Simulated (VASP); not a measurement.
# GaSi15 (a cell with a defect) in VASP: a series of runs, part 2 of 2

VASP 6.6.1. The steps go on from the part before.

### 3 Single point, HSE06

POSCAR reads:

```
GaSi15
1.0
   -5.4697269702      5.4697269702      5.4697269702
    5.4697269702     -5.4697269702      5.4697269702
    5.4697269702      5.4697269702     -5.4697269702
Si Ga
30 2
Direct
   -0.0017200689     -0.0039056497      0.2493984899
   -0.0016459736      0.2490148710     -0.0033353863
   -0.0013650401      0.4994490732      0.7514090362
   -0.0013572190      0.7509568413      0.4998874044
    0.2503639985      0.0003117553      0.0007807904
    0.2488419132      0.2467361454      0.7504130187
    0.2487992500      0.7498869021      0.2471566586
    0.5015998678      0.0027430113      0.7527320722
    0.4949163820      0.2388417127      0.4998216338
    0.4948981021      0.4993408685      0.2393831208
    0.5016321354      0.7523086794      0.0033046956
    0.7495173791     -0.0015177512      0.4999148790
    0.7471780968      0.2479357500      0.2483567908
    0.7494183727      0.4993873932     -0.0011196369
    0.7553550790      0.7600221144      0.7604554505
   -0.0007491640      0.0003818793      0.4999177380
   -0.0066443885      0.2389021973      0.2394074035
   -0.0007830038      0.4994623957      0.0008601167
    0.0014442377      0.7509591617      0.7514052266
    0.2470549760     -0.0039205855      0.2470464632
    0.2470586313      0.2465695053     -0.0034459186
    0.2538408118      0.4995524512      0.7605375443
    0.2537771125      0.7599368607      0.4999479903
    0.4982768353     -0.0014869453     -0.0010241231
    0.4998613632      0.2489124529      0.7526476274
    0.4999029027      0.7521765412      0.2494724579
    0.7503915814      0.0028119840      0.7504048587
    0.7500712269      0.2478891007      0.4998384371
    0.7500308694      0.4994543873      0.2483629498
    0.7503593612      0.7498676655      0.0032241021
    0.2141019474      0.4994437128      0.4999931051
    0.5347362199      0.4994170434      0.4999555465
```

INCAR.step1 reads:

```
ALGO     = Normal         # electronic algorithm
EDIFF    = 1E-5           # SCF threshold, eV
ENCUT    = 400            # plane-wave cutoff, eV
GGA      = PE             # functional
GGA_COMPAT= False        
ISIF     = 2              # what is computed and relaxed
ISMEAR   = -1             # smearing method
LASPH    = True           # aspherical terms in the spheres
LREAL    = Auto         
LWAVE    = True           # write WAVECAR
NBANDS   = 95             # bands
NELM     = 120            # most SCF steps
PREC     = Accurate       # precision mode
SIGMA    = 0.01           # smearing width, eV
```

INCAR.step2 reads:

```
ALGO     = Normal         # electronic algorithm
EDIFF    = 1E-6           # SCF threshold, eV
ENCUT    = 400            # plane-wave cutoff, eV
GGA      = PE             # functional
GGA_COMPAT= False        
HFSCREEN = 0.2079         # screening, 1/A
ISIF     = 2              # what is computed and relaxed
ISMEAR   = -1             # smearing method
ISTART   = 1            
LASPH    = True           # aspherical terms in the spheres
LCHARG   = True           # write CHGCAR
LELF     = True           # ELF
LHFCALC  = True           # exact exchange
LREAL    = Auto         
LVHAR    = True         
LWAVE    = False          # write WAVECAR
NBANDS   = 95             # bands
NELM     = 120            # most SCF steps
PREC     = Accurate       # precision mode
PRECFOCK = Fast         
SIGMA    = 0.01           # smearing width, eV
```

KPOINTS reads:

```
Automatic mesh
0
Gamma
  1 1 1
  0.25 0.25 0.25
```

Potentials or basis: VASP PAW PBE potentials, release 64 (Si, Ga_d).

Launch:

```console
> cat potpaw_PBE.64/Si/POTCAR potpaw_PBE.64/Ga_d/POTCAR > POTCAR
> cp INCAR.step1 INCAR
> mpirun -np 1 vasp_std > vasp.out
> cp INCAR.step2 INCAR
> mpirun -np 1 vasp_std > vasp.out
```

OUTCAR:

```text
EDIFF = 1E-6
   ENCUT = 400
   GGA = PE
   HFSCREEN = 0.2079
   ISIF = 2
   ISMEAR = -1
   ISTART = 1
   LASPH = True
   LHFCALC = True
   LREAL = Auto
   NELM = 120
   PREC = Accurate
   PRECFOCK = Fast

 ion  position               nearest neighbor table
   1  0.998  0.996  0.249-  30 2.34  17 2.35  16 2.36  20 2.36
   2  0.998  0.249  0.997-  27 2.34  17 2.35  18 2.36  21 2.36
   3  0.999  0.499  0.751-  18 2.36  28 2.37  19 2.37  22 2.39
   4  0.999  0.751  0.500-  16 2.36  29 2.37  19 2.37  23 2.39
   5  0.250  0.000  0.001-  21 2.36  20 2.36  24 2.36  19 2.36
   6  0.249  0.247  0.750-  21 2.34  22 2.35  16 2.36  25 2.36
[... 22 lines left out ...]
  29  0.750  0.499  0.248-  14 2.36   4 2.37  13 2.37  10 2.39
  30  0.750  0.750  0.003-   1 2.34  15 2.35  14 2.36  11 2.36
  31  0.214  0.499  0.500-  22 2.37  23 2.37  17 2.37
  32  0.535  0.499  0.500-   9 2.37  15 2.37  10 2.37

  LATTYP: Found a body centered cubic cell.
 ALAT       =    10.9394539404

  Lattice vectors:

 A1 = (  -5.4697269702,   5.4697269702,   5.4697269702)
 A2 = (   5.4697269702,  -5.4697269702,   5.4697269702)
 A3 = (   5.4697269702,   5.4697269702,  -5.4697269702)

Analysis of symmetry for initial positions (statically):
=====================================================================
 Subroutine PRICEL returns:
 Original cell was already a primitive cell.

 Routine SETGRP: Setting up the symmetry group for a
 body centered cubic supercell.

 Subroutine GETGRP returns: Found  1 space group operations
 (whereof  1 operations were pure point group operations)
 out of a pool of 48 trial point group operations.

The static configuration has the point symmetry C_1 .

Analysis of symmetry for dynamics (positions and initial velocities):
=====================================================================
 Subroutine PRICEL returns:
[... 175 lines left out ...]
   NKREDY  =     1    reduce k-point grid by
   NKREDZ  =     1    reduce k-point grid by
   AEXX    =    0.2500 exact exchange contribution
   HFSCREEN=    0.2079 screening length (either q_TF or 0.3 A-1)
   HFSCREENC=   0.2079 screening length for correlation (either q_TF or 0.3 A-1)
   ENCUTFOCK=  -1.0 apply spherical cutoff to Coloumb kernel
   IVDW    =     0    specifies the selected vdW correction
   LEPSILON=     F    determine dielectric tensor
   LRPA    =     F    only Hartree local field effects (RPA)
 non-spin polarized calculation
  energy-cutoff  :      400.00
  volume of cell :      654.57
 maximum number of plane-waves:     11872
 NGX is ok and might be reduce to    64
  NGX = 32; NGY = 32; NGZ = 32

 number of electron     145.9999993 magnetization

 Free energy of the ion-electron system (eV)
  ---------------------------------------------------
  ext. energy  EPLUGINS =         0.00000000
  ---------------------------------------------------
  free energy    TOTEN  =      -191.58192417 eV

  energy without entropy =     -191.58192417  energy(sigma->0) =     -191.58192417

 E-fermi :   5.1072     XC(G=0):  -7.8115

 val. band max:        4.8293564316   @ k =   0.2500   0.2500   0.2500
 cond. band min:       6.2574739148   @ k =   0.2500   0.2500   0.2500
 fundamental gap:      1.4281174832
 Fermi energy:         5.1071873132

 k-point     1 :       0.2500    0.2500    0.2500
  band No.  band energies     occupation
      1     -12.1374      2.00000
      2     -12.0500      2.00000
      3     -12.0374      2.00000
      4     -12.0374      2.00000
      5     -12.0041      2.00000
      6     -12.0041      2.00000
[... 77 lines left out ...]
     84       7.6480      0.00000
     85       7.6633      0.00000
 [bands above 85 left out]

------------------------ aborting loop because EDIFF is reached ----------------------------------------

  FORCE on cell =-STRESS in cart. coord.  units (eV):
  Direction    XX          YY          ZZ          XY          YZ          ZX
  --------------------------------------------------------------------------------------
  -------------------------------------------------------------------------------------
  Total       -0.3971070     -0.4124925     -0.4114516      3.4309679     -3.5102464      3.4417733
  in kB       -0.9719886     -1.0096474     -1.0070995      8.3978923     -8.5919402      8.4243405
  external PRESSURE =      -0.9962452 kB  Pullay stress =       0.0000000 kB

 VOLUME and BASIS-vectors are now :
 -----------------------------------------------------------------------------
  energy-cutoff  :      400.00
  volume of cell :      654.57
      direct lattice vectors                 reciprocal lattice vectors
    -5.469726970  5.469726970  5.469726970     0.000000000  0.091412241  0.091412241
     5.469726970 -5.469726970  5.469726970     0.091412241  0.000000000  0.091412241
     5.469726970  5.469726970 -5.469726970     0.091412241  0.091412241  0.000000000

 POSITION                                       TOTAL-FORCE (eV/Angst)
 -----------------------------------------------------------------------------------
      1.35219      1.37610      9.54454         0.001182     -0.005453      0.000617
      1.35280      9.55016      1.37128        -0.001643     -0.001706     -0.009101
      1.37959      6.84041      4.08411        -0.007839      0.002418      0.008496
      1.37947      4.08902      6.83558        -0.006510      0.010779      0.000870
     -1.36345      1.37199      1.36686         0.008201     -0.000262     -0.002656
      4.09304      4.11607     -1.39388         0.004339     -0.002186     -0.005839
[... 24 lines left out ...]
      4.29557      1.17408      1.16807         0.106181     -0.109501     -0.106225
      2.54143      2.92781      2.92192        -0.107451      0.104663      0.107387
 -----------------------------------------------------------------------------------
    total drift:                               -0.000891      0.000194     -0.002073

  FREE ENERGIE OF THE ION-ELECTRON SYSTEM (eV)
  ---------------------------------------------------
  free  energy   TOTEN  =      -191.5819241673 eV

  energy  without entropy=     -191.5819241673  energy(sigma->0) =     -191.58192417
```

It took 10 min on 1 thread of Oxide Virtual Turin-like, shared host; peak memory 0.65 GiB.

Results:

```yaml
Free_energy: -191.5819 eV
Pressure: -0.1 GPa
Largest_force: 0.186 eV/Å
Band_gap_on_the_k_mesh: 1.43 eV
```

Forces in eV/Å, atoms in the order of the input:
```
Si   0.001 -0.005  0.001
Si  -0.002 -0.002 -0.009
Si  -0.008  0.002  0.008
Si  -0.007  0.011  0.001
Si   0.008  0.000 -0.003
Si   0.004 -0.002 -0.006
Si   0.008 -0.003  0.002
Si   0.000 -0.009 -0.003
Si  -0.011  0.015 -0.029
Si  -0.011 -0.029  0.013
Si  -0.001 -0.001 -0.007
Si   0.002 -0.005 -0.006
Si  -0.002  0.010  0.011
Si   0.001 -0.001 -0.004
Si   0.026  0.015  0.011
Si   0.002  0.001  0.007
Si  -0.022 -0.015 -0.014
Si  -0.003  0.004  0.002
Si  -0.002 -0.007 -0.007
Si  -0.001  0.010  0.002
Si   0.002  0.003  0.010
Si   0.011  0.025 -0.014
Si   0.012 -0.012  0.027
Si  -0.005  0.003  0.002
Si  -0.009 -0.001  0.004
Si  -0.007  0.001  0.002
Si  -0.001  0.011  0.000
Si   0.011 -0.007 -0.005
Si   0.004 -0.002 -0.008
Si   0.000 -0.006  0.012
Ga   0.106 -0.110 -0.106
Ga  -0.107  0.105  0.107
```

Stress tensor (GPa, compression positive):
```
-0.10  0.84  0.84
 0.84 -0.10 -0.86
 0.84 -0.86 -0.10
```

Caveat: the k points lie up to 0.81 Å⁻¹ apart, too coarse for converged energies, forces and pressures; the PAW data sets were made with another functional, which shifts forces and pressure a little.
